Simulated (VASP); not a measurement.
# BaMgF4 (P6/mmm) in VASP: a series of runs

BaMgF4 is run at these levels: PBE; tasks: single point, relaxation of cell and atoms.

Program: VASP 6.6.1. These are calculated values, not measurements. Logs are shortened: lines on timing, memory, paths and dates and some standing lists are left out, and cuts for length are marked.

## 1. The cell of the first run

It takes space group P6/mmm (No. 191, hexagonal). The conventional cell has a = 3.954 Å, b = 3.954 Å, c = 6.107 Å, α = 90.00°, β = 90.00°, γ = 120.00°. Ba (site symmetry 6/mmm) has 12 F at 2.83 Å and 2 Mg at 3.05 Å within 3.7 Å. Mg (site symmetry 6/mmm) has 12 F at 2.67 Å and 2 Ba at 3.05 Å within 3.5 Å. Within 3.0 Å of F (site symmetry 3m) lie 4 F at 2.28 to 2.75 Å and 3 Mg at 2.67 Å and 3 Ba at 2.83 Å.

The cell was generated, and may not be a known phase.

## 2. Single point, PBE

Input file INCAR:

```
SYSTEM = BaMgF4
ALGO = Normal
EDIFF = 1E-7
ENCUT = 520
GGA = PE
ISIF = 2
ISMEAR = 0
LASPH = .TRUE.
LCHARG = .TRUE.
LELF = .TRUE.
LREAL = .FALSE.
LVHAR = .TRUE.
LWAVE = .FALSE.
NBANDS = 29
NELM = 100
PREC = Accurate
SIGMA = 0.02
```

Input file KPOINTS:

```
k-points
0
G
  9 9 4
  0 0 0
```

Input file POSCAR:

```
BaMgF4
1.0
    3.9536110743      0.0000000000      0.0000000000
   -1.9768055371      3.4239276270      0.0000000000
    0.0000000000      0.0000000000      6.1070091595
Ba Mg F
1 1 4
Direct
    0.0000000000      0.0000000000      0.5000000000
    0.0000000000      0.0000000000      0.0000000000
    0.3333333333      0.6666666667      0.7747730498
    0.3333333333      0.6666666667      0.2252269502
    0.6666666667      0.3333333333      0.7747730498
    0.6666666667      0.3333333333      0.2252269502
```

Potentials or basis: VASP PAW PBE potentials, release 64 (Ba_sv, Mg, F).

Command:

```
$ cat potpaw_PBE.64/Ba_sv/POTCAR potpaw_PBE.64/Mg/POTCAR potpaw_PBE.64/F/POTCAR > POTCAR
$ mpirun -np 1 vasp_std > vasp.out
```

OUTCAR:

```text
SYSTEM = BaMgF4
   EDIFF = 1E-7
   ENCUT = 520
   GGA = PE
   ISIF = 2
   ISMEAR = 0
   LASPH = .TRUE.
   LREAL = .FALSE.
   NELM = 100
   PREC = Accurate

 ion  position               nearest neighbor table
   1  0.000  0.000  0.500-   3 2.83   4 2.83   5 2.83   6 2.83   3 2.83   4 2.83   5 2.83   6 2.83
                             5 2.83   6 2.83   3 2.83   4 2.83   2 3.05   2 3.05
   2  0.000  0.000  0.000-   3 2.67   4 2.67   5 2.67   6 2.67   3 2.67   4 2.67   5 2.67   6 2.67
                             5 2.67   6 2.67   3 2.67   4 2.67   1 3.05   1 3.05
   3  0.333  0.667  0.775-   2 2.67   2 2.67   2 2.67   1 2.83   1 2.83   1 2.83
   4  0.333  0.667  0.225-   2 2.67   2 2.67   2 2.67   1 2.83   1 2.83   1 2.83
   5  0.667  0.333  0.775-   2 2.67   2 2.67   2 2.67   1 2.83   1 2.83   1 2.83
   6  0.667  0.333  0.225-   2 2.67   2 2.67   2 2.67   1 2.83   1 2.83   1 2.83

  LATTYP: Found a hexagonal cell.
 ALAT       =     3.9536110743
 C/A-ratio  =     1.5446661406

  Lattice vectors:

 A1 = (   3.9536110743,   0.0000000000,   0.0000000000)
 A2 = (  -1.9768055371,   3.4239276270,   0.0000000000)
 A3 = (   0.0000000000,   0.0000000000,   6.1070091595)

Analysis of symmetry for initial positions (statically):
=====================================================================
 Subroutine PRICEL returns:
 Original cell was already a primitive cell.

 Routine SETGRP: Setting up the symmetry group for a
 hexagonal supercell.

 Subroutine GETGRP returns: Found 24 space group operations
 (whereof 24 operations were pure point group operations)
 out of a pool of 24 trial point group operations.

The static configuration has the point symmetry D_6h.

Analysis of symmetry for dynamics (positions and initial velocities):
=====================================================================
 Subroutine PRICEL returns:
 Original cell was already a primitive cell.

 Routine SETGRP: Setting up the symmetry group for a
 hexagonal supercell.

 Subroutine GETGRP returns: Found 24 space group operations
 (whereof 24 operations were pure point group operations)
 out of a pool of 24 trial point group operations.

The dynamic configuration has the point symmetry D_6h.

 Subroutine INISYM returns: Found 24 space group operations
 (whereof 24 operations are pure point group operations),
 and found     1 'primitive' translations

----------------------------------------------------------------------------------------

                                     Primitive cell

  volume of cell :      82.6698

  direct lattice vectors                    reciprocal lattice vectors
     3.953611074  0.000000000  0.000000000     0.252933326  0.146031124  0.000000000
    -1.976805537  3.423927627  0.000000000     0.000000000  0.292062248  0.000000000
     0.000000000  0.000000000  6.107009159     0.000000000  0.000000000  0.163746275

  length of vectors
     3.953611074  3.953611074  6.107009159     0.292062248  0.292062248  0.163746275

  position of ions in fractional coordinates (direct lattice)
     0.000000000  0.000000000  0.500000000
     0.000000000  0.000000000  0.000000000
     0.333333333  0.666666667  0.774773050
     0.333333333  0.666666667  0.225226950
     0.666666667  0.333333333  0.774773050
     0.666666667  0.333333333  0.225226950

  ion indices of the primitive-cell ions
   primitive index   ion index
                 1           1
                 2           2
                 3           3
                 4           4
                 5           5
                 6           6

----------------------------------------------------------------------------------------

 KPOINTS: k-points

Automatic generation of k-mesh.
 Grid dimensions read from file:
 generate k-points for:    9    9    4

 Generating k-lattice:

  Cartesian coordinates                     Fractional coordinates (reciprocal lattice)
     0.028103703  0.016225680  0.000000000     0.111111111  0.000000000  0.000000000
     0.000000000  0.032451361  0.000000000     0.000000000  0.111111111  0.000000000
     0.000000000  0.000000000  0.040936569     0.000000000  0.000000000  0.250000000

  Length of vectors
     0.032451361  0.032451361  0.040936569

  Shift w.r.t. Gamma in fractional coordinates (k-lattice)
     0.000000000  0.000000000  0.000000000

 Subroutine IBZKPT returns following result:
 ===========================================

 Found     36 irreducible k-points:

 Following reciprocal coordinates:
            Coordinates               Weight
  0.000000  0.000000  0.000000      1.000000
  0.111111 -0.000000  0.000000      6.000000
  0.222222 -0.000000  0.000000      6.000000
  0.333333 -0.000000  0.000000      6.000000
  0.444444 -0.000000  0.000000      6.000000
  0.111111  0.111111  0.000000      6.000000
[... 16 lines left out ...]
  0.333333  0.222222  0.250000     24.000000
  0.333333  0.333333  0.250000      4.000000
 [... further k-points ...]
   k-points           NKPTS =     36   k-points in BZ     NKDIM =     36   number of bands    NBANDS=     29
   number of dos      NEDOS =    301   number of ions     NIONS =      6
   total plane-waves  NPLWV =  43200
   dimension x,y,z NGX =    30 NGY =   30 NGZ =   48
   dimension x,y,z NGXF=    60 NGYF=   60 NGZF=   96
   ions per type =               1   1   4
   NGX,Y,Z   is equivalent  to a cutoff of  12.61, 12.61, 13.07 a.u.
   NGXF,Y,Z  is equivalent  to a cutoff of  25.23, 25.23, 26.13 a.u.
 SYSTEM =  BaMgF4
   PREC   = accura    normal or accurate (medium, high low for compatibility)
   ISTART =      0    job   : 0-new  1-cont  2-samecut
   ICHARG =      2    charge: 1-file 2-atom 10-const
   ISPIN  =      1    spin polarized calculation?
   LNONCOLLINEAR =      F non collinear calculations
   LSORBIT =      F    spin-orbit coupling
   LASPH  =      T    aspherical Exc in radial PAW
   ENCUT  =  520.0 eV  38.22 Ry    6.18 a.u.   7.35  7.35 11.35*2*pi/ulx,y,z
   NELM   =    100;   NELMIN=  2; NELMDL= -5     # of ELM steps
   EDIFF  = 0.1E-06   stopping-criterion for ELM
   LREAL  =      F    real-space projection
   EDIFFG = 0.1E-05   stopping-criterion for IOM
   NSW    =      0    number of steps for IOM
   IBRION =     -1    ionic relax: 0-MD 1-quasi-New 2-CG
   NFREE  =      0    steps in history (QN), initial steepest desc. (CG)
   ISIF   =      2    stress and relaxation
   ISYM   =      2    0-nonsym 1-usesym 2-fastsym
   POTIM  = 0.5000    time-step for ionic-motion
   TEBEG  =    0.0;   TEEND  =   0.0 temperature during run
   PSTRESS=    0.0 pullay stress
   NELECT =      40.0000    total number of electrons
   NUPDOWN=      -1.0000    fix difference up-down
   EMIN   =  10.00;   EMAX   =-10.00  energy-range for DOS
   EFERMI =   0.00;   METHOD = LEGACY
   ISMEAR =     0;   SIGMA  =   0.02  broadening in eV -4-tet -1-fermi 0-gaus
   EFERMI_NEDOS =   21; number of points for ismear=-14 and -15
   IALGO  =     38    algorithm
   IMIX   =      4    mixing-type and parameters
     AMIX     =   0.40;   BMIX     =  1.00
     AMIX_MAG =   1.60;   BMIX_MAG =  1.00
  volume/ion in A,a.u.               =      13.78        92.98
  Fermi-wavevector in a.u.,A,eV,Ry     =   1.285225  2.428723 22.474145  1.651803
  Thomas-Fermi vector in A             =   2.417372
   LORBIT       =      0    0 simple, 1 ext, 2 COOP (PROOUT), +10 PAW based schemes
   GGA     = PE    functional components
   LHFCALC =     F    Hartree Fock is set to
   AEXX    =    0.0000 exact exchange contribution
   IVDW    =     0    specifies the selected vdW correction
   LEPSILON=     F    determine dielectric tensor
   LRPA    =     F    only Hartree local field effects (RPA)
 non-spin polarized calculation
 Gauss-broadening in eV      SIGMA  =   0.02
  energy-cutoff  :      520.00
  volume of cell :       82.67
 maximum number of plane-waves:      2267
 NGX is ok and might be reduce to    30
   NGX = 15   NGY = 15   NGZ = 23

 number of electron      39.9999978 magnetization

 Free energy of the ion-electron system (eV)
  ---------------------------------------------------
  ext. energy  EPLUGINS =         0.00000000
  ---------------------------------------------------
  free energy    TOTEN  =       -26.62190748 eV

  energy without entropy =      -26.62190748  energy(sigma->0) =      -26.62190748

 E-fermi :   1.3902     XC(G=0):  -9.9573

 val. band max:        1.2197847725   @ k =   0.3333   0.3333   0.0000
 cond. band min:       3.7105133126   @ k =   0.0000   0.0000   0.0000
 fundamental gap:      2.4907285401
 Fermi energy:         1.3901941198

 k-point     1 :       0.0000    0.0000    0.0000
  band No.  band energies     occupation
      1     -24.4646      2.00000
      2     -20.0360      2.00000
      3     -20.0143      2.00000
      4     -18.5895      2.00000
      5     -18.4597      2.00000
      6      -9.5765      2.00000
[... 21 lines left out ...]
     28      11.8385      0.00000
     29      12.2427      0.00000

 k-point     2 :       0.1111   -0.0000    0.0000
  band No.  band energies     occupation
      1     -24.4420      2.00000
      2     -19.9963      2.00000
      3     -19.9940      2.00000
      4     -18.6370      2.00000
      5     -18.5038      2.00000
      6      -9.6008      2.00000
[... 21 lines left out ...]
     28      11.7906      0.00000
     29      12.0050      0.00000

 k-point     3 :       0.2222   -0.0000    0.0000
  band No.  band energies     occupation
      1     -24.3839      2.00000
      2     -19.9411      2.00000
      3     -19.8754      2.00000
      4     -18.7707      2.00000
      5     -18.6282      2.00000
      6      -9.6678      2.00000
[... 638 lines left out ...]
      5     -19.1015      2.00000
      6      -9.8800      2.00000
[... 21 lines left out ...]
     28      11.0981      0.00000
     29      12.7045      0.00000

 k-point    24 :       0.3333    0.3333    0.2500
  band No.  band energies     occupation
      1     -24.2395      2.00000
      2     -19.4353      2.00000
      3     -19.4353      2.00000
      4     -19.2817      2.00000
      5     -19.2817      2.00000
      6      -9.9064      2.00000
[... 21 lines left out ...]
     28      10.9237      0.00000
     29      12.4729      0.00000

 [... further k-points ...]

------------------------ aborting loop because EDIFF is reached ----------------------------------------

  FORCE on cell =-STRESS in cart. coord.  units (eV):
  Direction    XX          YY          ZZ          XY          YZ          ZX
  --------------------------------------------------------------------------------------
  -------------------------------------------------------------------------------------
  Total        0.2926833      0.2926833      0.3848939      0.0000000     -0.0000000      0.0000000
  in kB        5.6723298      5.6723298      7.4594103      0.0000000     -0.0000000      0.0000000
  external PRESSURE =       6.2680233 kB  Pullay stress =       0.0000000 kB

 VOLUME and BASIS-vectors are now :
 -----------------------------------------------------------------------------
  energy-cutoff  :      520.00
  volume of cell :       82.67
      direct lattice vectors                 reciprocal lattice vectors
     3.953611074  0.000000000  0.000000000     0.252933326  0.146031124  0.000000000
    -1.976805537  3.423927627  0.000000000     0.000000000  0.292062248  0.000000000
     0.000000000  0.000000000  6.107009159     0.000000000  0.000000000  0.163746275

 POSITION                                       TOTAL-FORCE (eV/Angst)
 -----------------------------------------------------------------------------------
      0.00000      0.00000      3.05350         0.000000     -0.000000      0.000000
      0.00000      0.00000      0.00000         0.000000     -0.000000      0.000000
     -0.00000      2.28262      4.73155        -0.000000     -0.000000      0.063479
     -0.00000      2.28262      1.37546         0.000000     -0.000000     -0.063479
      1.97681      1.14131      4.73155        -0.000000      0.000000      0.063479
      1.97681      1.14131      1.37546        -0.000000      0.000000     -0.063479
 -----------------------------------------------------------------------------------
    total drift:                               -0.000000      0.000000      0.000000

  FREE ENERGIE OF THE ION-ELECTRON SYSTEM (eV)
  ---------------------------------------------------
  free  energy   TOTEN  =       -26.6219074791 eV

  energy  without entropy=      -26.6219074791  energy(sigma->0) =      -26.62190748
```

It took 41 s on 1 thread of Intel Xeon 6975P-C (Granite Rapids), shared host; peak memory 0.24 GiB.

What came out:

```
Free energy            : -26.6219 eV
Pressure               : 0.6 GPa
Largest force          : 0.063 eV/Å
Band gap on the k mesh : 2.49 eV (least direct gap 3.40 eV)
```

Forces in eV/Å, atoms in the order of the input:
```
Ba   0.000  0.000  0.000
Mg   0.000  0.000  0.000
F    0.000  0.000  0.063
F    0.000  0.000 -0.063
F    0.000  0.000  0.063
F    0.000  0.000 -0.063
```

Caveat: spin-orbit coupling is left out, which moves the levels of the heavy elements. A k mesh can miss the band edges.

[end of part 1 of 2]
